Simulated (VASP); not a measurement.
# Cu3Rh (I4/mmm) in VASP: further runs

Cu3Rh is run at these levels: PBEsol; tasks: single point, relaxation of cell and atoms.

Program: VASP 6.6.1. These are calculated values, not measurements. Logs are shortened: lines on timing, memory, paths and dates and some standing lists are left out, and cuts for length are marked.

## 1. The cell of the first run

Symmetry: I4/mmm, No. 139, tetragonal system. The conventional cell has a = 3.677 Å, b = 3.677 Å, c = 7.107 Å, α = 90.00°, β = 90.00°, γ = 90.00°. Cu (site symmetry -4m2) has 8 Cu at 2.56 to 2.60 Å and 4 Rh at 2.56 Å within 3.4 Å. Within 3.4 Å of Cu (site symmetry 4/mmm) lie 8 Cu at 2.56 Å and 4 Rh at 2.60 Å. Within 3.4 Å of Rh (site symmetry 4/mmm) lie 12 Cu at 2.56 to 2.60 Å.

## 2. Single point, PBEsol

Input file INCAR:

```
SYSTEM = Cu3Rh
  PREC = Accurate
  ENCUT = 520
  EDIFF = 1E-7
  ISMEAR = -1
  SIGMA = 0.15
  LREAL = .FALSE.
  LASPH = .TRUE.
  NELM = 80
  ALGO = Normal
  ISIF = 2
  LWAVE = .FALSE.
  LCHARG = .TRUE.
  GGA = PS
  LELF = .TRUE.
  LVHAR = .TRUE.
  NBANDS = 32
```

Input file KPOINTS:

```
Automatic mesh
0
G
  8 8 8
  0 0 0
```

Input file POSCAR:

```
Cu3Rh
1.0
   -1.8386738744      1.8386738744      3.5536433418
    1.8386738744     -1.8386738744      3.5536433418
    1.8386738744      1.8386738744     -3.5536433418
Cu Rh
3 1
Direct
    0.7500000000      0.2500000000      0.5000000000
    0.2500000000      0.7500000000      0.5000000000
    0.5000000000      0.5000000000      0.0000000000
    0.0000000000      0.0000000000      0.0000000000
```

Potentials or basis: VASP PAW PBE potentials, release 64 (Cu, Rh_pv).

Run with:

```
cat potpaw_PBE.64/Cu/POTCAR potpaw_PBE.64/Rh_pv/POTCAR > POTCAR
mpirun -np 1 vasp_std > vasp.out
```

OUTCAR:

```text
SYSTEM = Cu3Rh
   PREC = Accurate
   ENCUT = 520
   EDIFF = 1E-7
   ISMEAR = -1
   LREAL = .FALSE.
   LASPH = .TRUE.
   NELM = 80
   ISIF = 2
   GGA = PS

 ion  position               nearest neighbor table
   1  0.750  0.250  0.500-   3 2.56   4 2.56   3 2.56   4 2.56   3 2.56   4 2.56   3 2.56   4 2.56
                             2 2.60   2 2.60   2 2.60   2 2.60
   2  0.250  0.750  0.500-   4 2.56   3 2.56   3 2.56   4 2.56   3 2.56   4 2.56   4 2.56   3 2.56
                             1 2.60   1 2.60   1 2.60   1 2.60
   3  0.500  0.500  0.000-   2 2.56   1 2.56   1 2.56   2 2.56   1 2.56   2 2.56   2 2.56   1 2.56
                             4 2.60   4 2.60   4 2.60   4 2.60
   4  0.000  0.000  0.000-   1 2.56   2 2.56   1 2.56   2 2.56   1 2.56   2 2.56   1 2.56   2 2.56
                             3 2.60   3 2.60   3 2.60   3 2.60

  LATTYP: Found a body centered tetragonal cell.
 ALAT       =     3.6773477488
 C/A-ratio  =     1.9327208546

  Lattice vectors:

 A1 = (  -1.8386738744,   1.8386738744,   3.5536433418)
 A2 = (   1.8386738744,  -1.8386738744,   3.5536433418)
 A3 = (   1.8386738744,   1.8386738744,  -3.5536433418)

Analysis of symmetry for initial positions (statically):
=====================================================================
 Subroutine PRICEL returns:
 Original cell was already a primitive cell.

 Routine SETGRP: Setting up the symmetry group for a
 body centered tetragonal supercell.

 Subroutine GETGRP returns: Found 16 space group operations
 (whereof 16 operations were pure point group operations)
 out of a pool of 16 trial point group operations.

The static configuration has the point symmetry D_4h.

Analysis of symmetry for dynamics (positions and initial velocities):
=====================================================================
 Subroutine PRICEL returns:
 Original cell was already a primitive cell.

 Routine SETGRP: Setting up the symmetry group for a
 body centered tetragonal supercell.

 Subroutine GETGRP returns: Found 16 space group operations
 (whereof 16 operations were pure point group operations)
 out of a pool of 16 trial point group operations.

The dynamic configuration has the point symmetry D_4h.

 Subroutine INISYM returns: Found 16 space group operations
 (whereof 16 operations are pure point group operations),
 and found     1 'primitive' translations

----------------------------------------------------------------------------------------

[... 96 lines left out ...]
   EDIFF  = 0.1E-06   stopping-criterion for ELM
   LREAL  =      F    real-space projection
   EDIFFG = 0.1E-05   stopping-criterion for IOM
   NSW    =      0    number of steps for IOM
   IBRION =     -1    ionic relax: 0-MD 1-quasi-New 2-CG
   NFREE  =      0    steps in history (QN), initial steepest desc. (CG)
   ISIF   =      2    stress and relaxation
   ISYM   =      2    0-nonsym 1-usesym 2-fastsym
   POTIM  = 0.5000    time-step for ionic-motion
   TEBEG  =    0.0;   TEEND  =   0.0 temperature during run
   PSTRESS=    0.0 pullay stress
   NELECT =      48.0000    total number of electrons
   NUPDOWN=      -1.0000    fix difference up-down
   EMIN   =  10.00;   EMAX   =-10.00  energy-range for DOS
   EFERMI =   0.00;   METHOD = LEGACY
   ISMEAR =    -1;   SIGMA  =   0.15  broadening in eV -4-tet -1-fermi 0-gaus
   EFERMI_NEDOS =   21; number of points for ismear=-14 and -15
   IALGO  =     38    algorithm
   IMIX   =      4    mixing-type and parameters
     AMIX     =   0.40;   BMIX     =  1.00
     AMIX_MAG =   1.60;   BMIX_MAG =  1.00
  volume/ion in A,a.u.               =      12.01        81.07
  Fermi-wavevector in a.u.,A,eV,Ry     =   1.636468  3.092476 36.436773  2.678027
  Thomas-Fermi vector in A             =   2.727769
   LORBIT       =      0    0 simple, 1 ext, 2 COOP (PROOUT), +10 PAW based schemes
   GGA     = PS    functional components
   LHFCALC =     F    Hartree Fock is set to
   AEXX    =    0.0000 exact exchange contribution
   IVDW    =     0    specifies the selected vdW correction
   LEPSILON=     F    determine dielectric tensor
   LRPA    =     F    only Hartree local field effects (RPA)
 non-spin polarized calculation
  energy-cutoff  :      520.00
  volume of cell :       48.06
 maximum number of plane-waves:      1316
 NGX is ok and might be reduce to    36
   NGX = 17   NGY = 17   NGZ = 17

 number of electron      47.9999996 magnetization

 Free energy of the ion-electron system (eV)
  ---------------------------------------------------
  ext. energy  EPLUGINS =         0.00000000
  ---------------------------------------------------
  free energy    TOTEN  =       -20.92955771 eV

  energy without entropy =      -20.69975199  energy(sigma->0) =      -20.81465485

 E-fermi :   8.6069     XC(G=0): -13.4036

 val. band max:        8.5842927180   @ k =   0.5000   0.5000   0.2500
 cond. band min:       8.6215255776   @ k =  -0.3750   0.3750   0.3750
 fundamental gap:      0.0372328596
 Fermi energy:         8.6068946232

 k-point     1 :       0.0000    0.0000    0.0000
  band No.  band energies     occupation
      1     -37.1945      2.00000
      2     -37.1945      2.00000
      3     -37.1076      2.00000
      4      -0.3066      2.00000
      5       3.5713      2.00000
      6       4.0480      2.00000
[... 829 lines left out ...]
     31      19.2701      0.00000
     32      22.6690      0.00000

 [... further k-points ...]

------------------------ aborting loop because EDIFF is reached ----------------------------------------

  FORCE on cell =-STRESS in cart. coord.  units (eV):
  Direction    XX          YY          ZZ          XY          YZ          ZX
  --------------------------------------------------------------------------------------
  -------------------------------------------------------------------------------------
  Total        0.1554483      0.1554483      0.1437496      0.0000000      0.0000000     -0.0000000
  in kB        5.1826685      5.1826685      4.7926314      0.0000000      0.0000000     -0.0000000
  external PRESSURE =       5.0526561 kB  Pullay stress =       0.0000000 kB

 VOLUME and BASIS-vectors are now :
 -----------------------------------------------------------------------------
  energy-cutoff  :      520.00
  volume of cell :       48.06
      direct lattice vectors                 reciprocal lattice vectors
    -1.838673874  1.838673874  3.553643342     0.000000000  0.271935120  0.140700670
     1.838673874 -1.838673874  3.553643342     0.271935120  0.000000000  0.140700670
     1.838673874  1.838673874 -3.553643342     0.271935120  0.271935120  0.000000000

 POSITION                                       TOTAL-FORCE (eV/Angst)
 -----------------------------------------------------------------------------------
     -0.00000      1.83867      1.77682         0.000000     -0.000000     -0.000000
      1.83867     -0.00000      1.77682        -0.000000      0.000000      0.000000
      0.00000      0.00000      3.55364        -0.000000      0.000000      0.000000
      0.00000      0.00000      0.00000        -0.000000      0.000000      0.000000
 -----------------------------------------------------------------------------------
    total drift:                               -0.000000      0.000000      0.000000

  FREE ENERGIE OF THE ION-ELECTRON SYSTEM (eV)
  ---------------------------------------------------
  free  energy   TOTEN  =       -20.9295577051 eV

  energy  without entropy=      -20.6997519899  energy(sigma->0) =      -20.81465485
```

OSZICAR:

```text
N       E                     dE             d eps       ncg     rms          rms(c)
DAV:   1     0.441294215928E+03    0.44129E+03   -0.22940E+04  4176   0.250E+03
DAV:   2     0.130121970751E+02   -0.42828E+03   -0.40544E+03  3816   0.480E+02
DAV:   3    -0.246354847873E+02   -0.37648E+02   -0.34122E+02  4272   0.172E+02
DAV:   4    -0.256335481453E+02   -0.99806E+00   -0.99286E+00  5568   0.332E+01
DAV:   5    -0.256517526450E+02   -0.18204E-01   -0.18201E-01  5624   0.357E+00    0.215E+01
DAV:   6    -0.287890947341E+02   -0.31373E+01   -0.54382E+01  4512   0.208E+02    0.195E+01
DAV:   7    -0.211421712131E+02    0.76469E+01   -0.15100E+01  4816   0.949E+01    0.304E+00
DAV:   8    -0.209514863310E+02    0.19068E+00   -0.13307E+00  5072   0.165E+01    0.146E+00
DAV:   9    -0.209554341442E+02   -0.39478E-02   -0.16316E-01  4704   0.166E+01    0.148E+00
DAV:  10    -0.209364834940E+02    0.18951E-01   -0.36861E-02  4752   0.104E+01    0.780E-01
DAV:  11    -0.209294296449E+02    0.70538E-02   -0.15782E-02  5848   0.328E+00    0.671E-02
DAV:  12    -0.209295738221E+02   -0.14418E-03   -0.19809E-03  5824   0.715E-01    0.458E-02
DAV:  13    -0.209295637586E+02    0.10063E-04   -0.10274E-04  5400   0.212E-01    0.244E-02
DAV:  14    -0.209295585815E+02    0.51771E-05   -0.17191E-05  4952   0.957E-02    0.904E-03
DAV:  15    -0.209295577625E+02    0.81900E-06   -0.27435E-06  6680   0.305E-02    0.949E-04
DAV:  16    -0.209295577051E+02    0.57474E-07   -0.11230E-07  2928   0.364E-03
   1 F= -.20929558E+02 E0= -.20814655E+02  d E =-.229806E+00
```

Run time: 65 s. Hardware: 1 thread of Intel Xeon 6975P-C (Granite Rapids), shared host; peak memory 0.24 GiB.

What came out:

```yaml
Free_energy: -20.9296 eV
Pressure: 0.5 GPa
Band_gap_on_the_k_mesh: zero (bands 24 and 25 overlap by 0.31 eV)
```

Caveat: the PAW data sets were made with another functional, which shifts forces and pressure a little.

## 3. Relaxation of cell and atoms, PBEsol

This run uses another cell than the first one, of 12.16 Å³/atom.

Input file INCAR:

```
PREC = Accurate ; ENCUT = 600
EDIFF = 1E-6 ; ISMEAR = -1
SIGMA = 0.15 ; LREAL = F
LASPH = T ; NELM = 100
ALGO = Normal ; ISIF = 3
LWAVE = F ; LCHARG = F
GGA = PS ; IBRION = 2
NSW = 60 ; EDIFFG = -0.01
```

Input file KPOINTS:

```
Automatic mesh
0
Gamma
  8 8 8
```

Input file POSCAR:

```
Cu3Rh
1.0
   -1.8373900000      1.8373900000      3.6006300000
    1.8373900000     -1.8373900000      3.6006300000
    1.8373900000      1.8373900000     -3.6006300000
Cu Rh
3 1
Direct
    0.7500000000      0.2500000000      0.5000000000
    0.2500000000      0.7500000000      0.5000000000
    0.5000000000      0.5000000000      0.0000000000
    0.0000000000      0.0000000000      0.0000000000
```

Potentials or basis: VASP PAW PBE potentials, release 64 (Cu, Rh_pv).

Run with:

```
cat potpaw_PBE.64/Cu/POTCAR potpaw_PBE.64/Rh_pv/POTCAR > POTCAR
mpirun -np 1 vasp_std > vasp.out
```

It took 5.7 min on 1 thread of Intel Xeon 6975P-C (Granite Rapids), shared host; peak memory 0.26 GiB.

The run converged. Its results:

* Free energy: -20.9309 eV
* Relaxed volume: 12.05 Å³/atom
* Relaxed cell: a = 4.407 Å, b = 4.407 Å, c = 4.407 Å, α = 130.60°, β = 130.60°, γ = 72.45°
* Space group after relaxing (to 0.1 Å): I4/mmm (No. 139)
* Energy gained by relaxing: 0.9 meV/atom
* Ionic steps: 10
* Pressure after relaxing: 0.0 GPa
* Band gap on the k mesh: zero (bands 24 and 25 overlap by 0.30 eV)

The path:
| step | energy change (eV) | largest force (eV/Å) | pressure (GPa) | volume (Å³) |
| --- | --- | --- | --- | --- |
| 1 | 0.0000 | 0.0000 | -1.79 | 48.62 |
| 2 | 0.0006 | 0.0000 | 2.03 | 47.68 |
| 3 | -0.0025 | 0.0000 | 0.12 | 48.18 |
| 4 | -0.0025 | 0.0000 | -0.17 | 48.19 |
| 5 | -0.0027 | 0.0000 | -0.01 | 48.19 |
| 6 | -0.0033 | 0.0000 | 0.10 | 48.16 |
| 7 | -0.0032 | 0.0000 | 0.29 | 48.12 |
| 8 | -0.0034 | 0.0000 | 0.17 | 48.15 |
| 9 | -0.0033 | 0.0000 | -0.26 | 48.31 |
| 10 | -0.0035 | 0.0000 | -0.04 | 48.21 |

Final structure:
```yaml
crystal:
  lattice:
    - [-1.84132, 1.84132, 3.55496]
    - [1.84132, -1.84132, 3.55496]
    - [1.84132, 1.84132, -3.55496]
  atoms:
    - { symbol: Cu, position: [0.75000, 0.25000, 0.50000] }
    - { symbol: Cu, position: [0.25000, 0.75000, 0.50000] }
    - { symbol: Cu, position: [0.50000, 0.50000, 0.00000] }
    - { symbol: Rh, position: [0.00000, 0.00000, 0.00000] }
```

Levels at points of the mesh, in eV from the Fermi level:
| k point | band 22 | band 23 | band 24 | band 25 | band 26 | band 27 |
| --- | --- | --- | --- | --- | --- | --- |
| (0.00, 0.00, 0.00) | -0.61 | -0.61 | 0.17 | 2.64 | 7.13 | 7.13 |
| (0.50, 0.00, 0.00) | -1.32 | -0.81 | -0.36 | 0.11 | 3.23 | 4.91 |
| (0.50, 0.50, 0.00) | -0.54 | -0.43 | -0.43 | -0.13 | -0.13 | 1.81 |
| (0.50, 0.50, 0.50) | -0.13 | -0.11 | -0.11 | 0.09 | 1.89 | 1.89 |

Caveat: the PAW data sets were made with another functional, which shifts forces and pressure a little.

The gap in the log of VASP goes by the Fermi energy; the results here count the filled bands.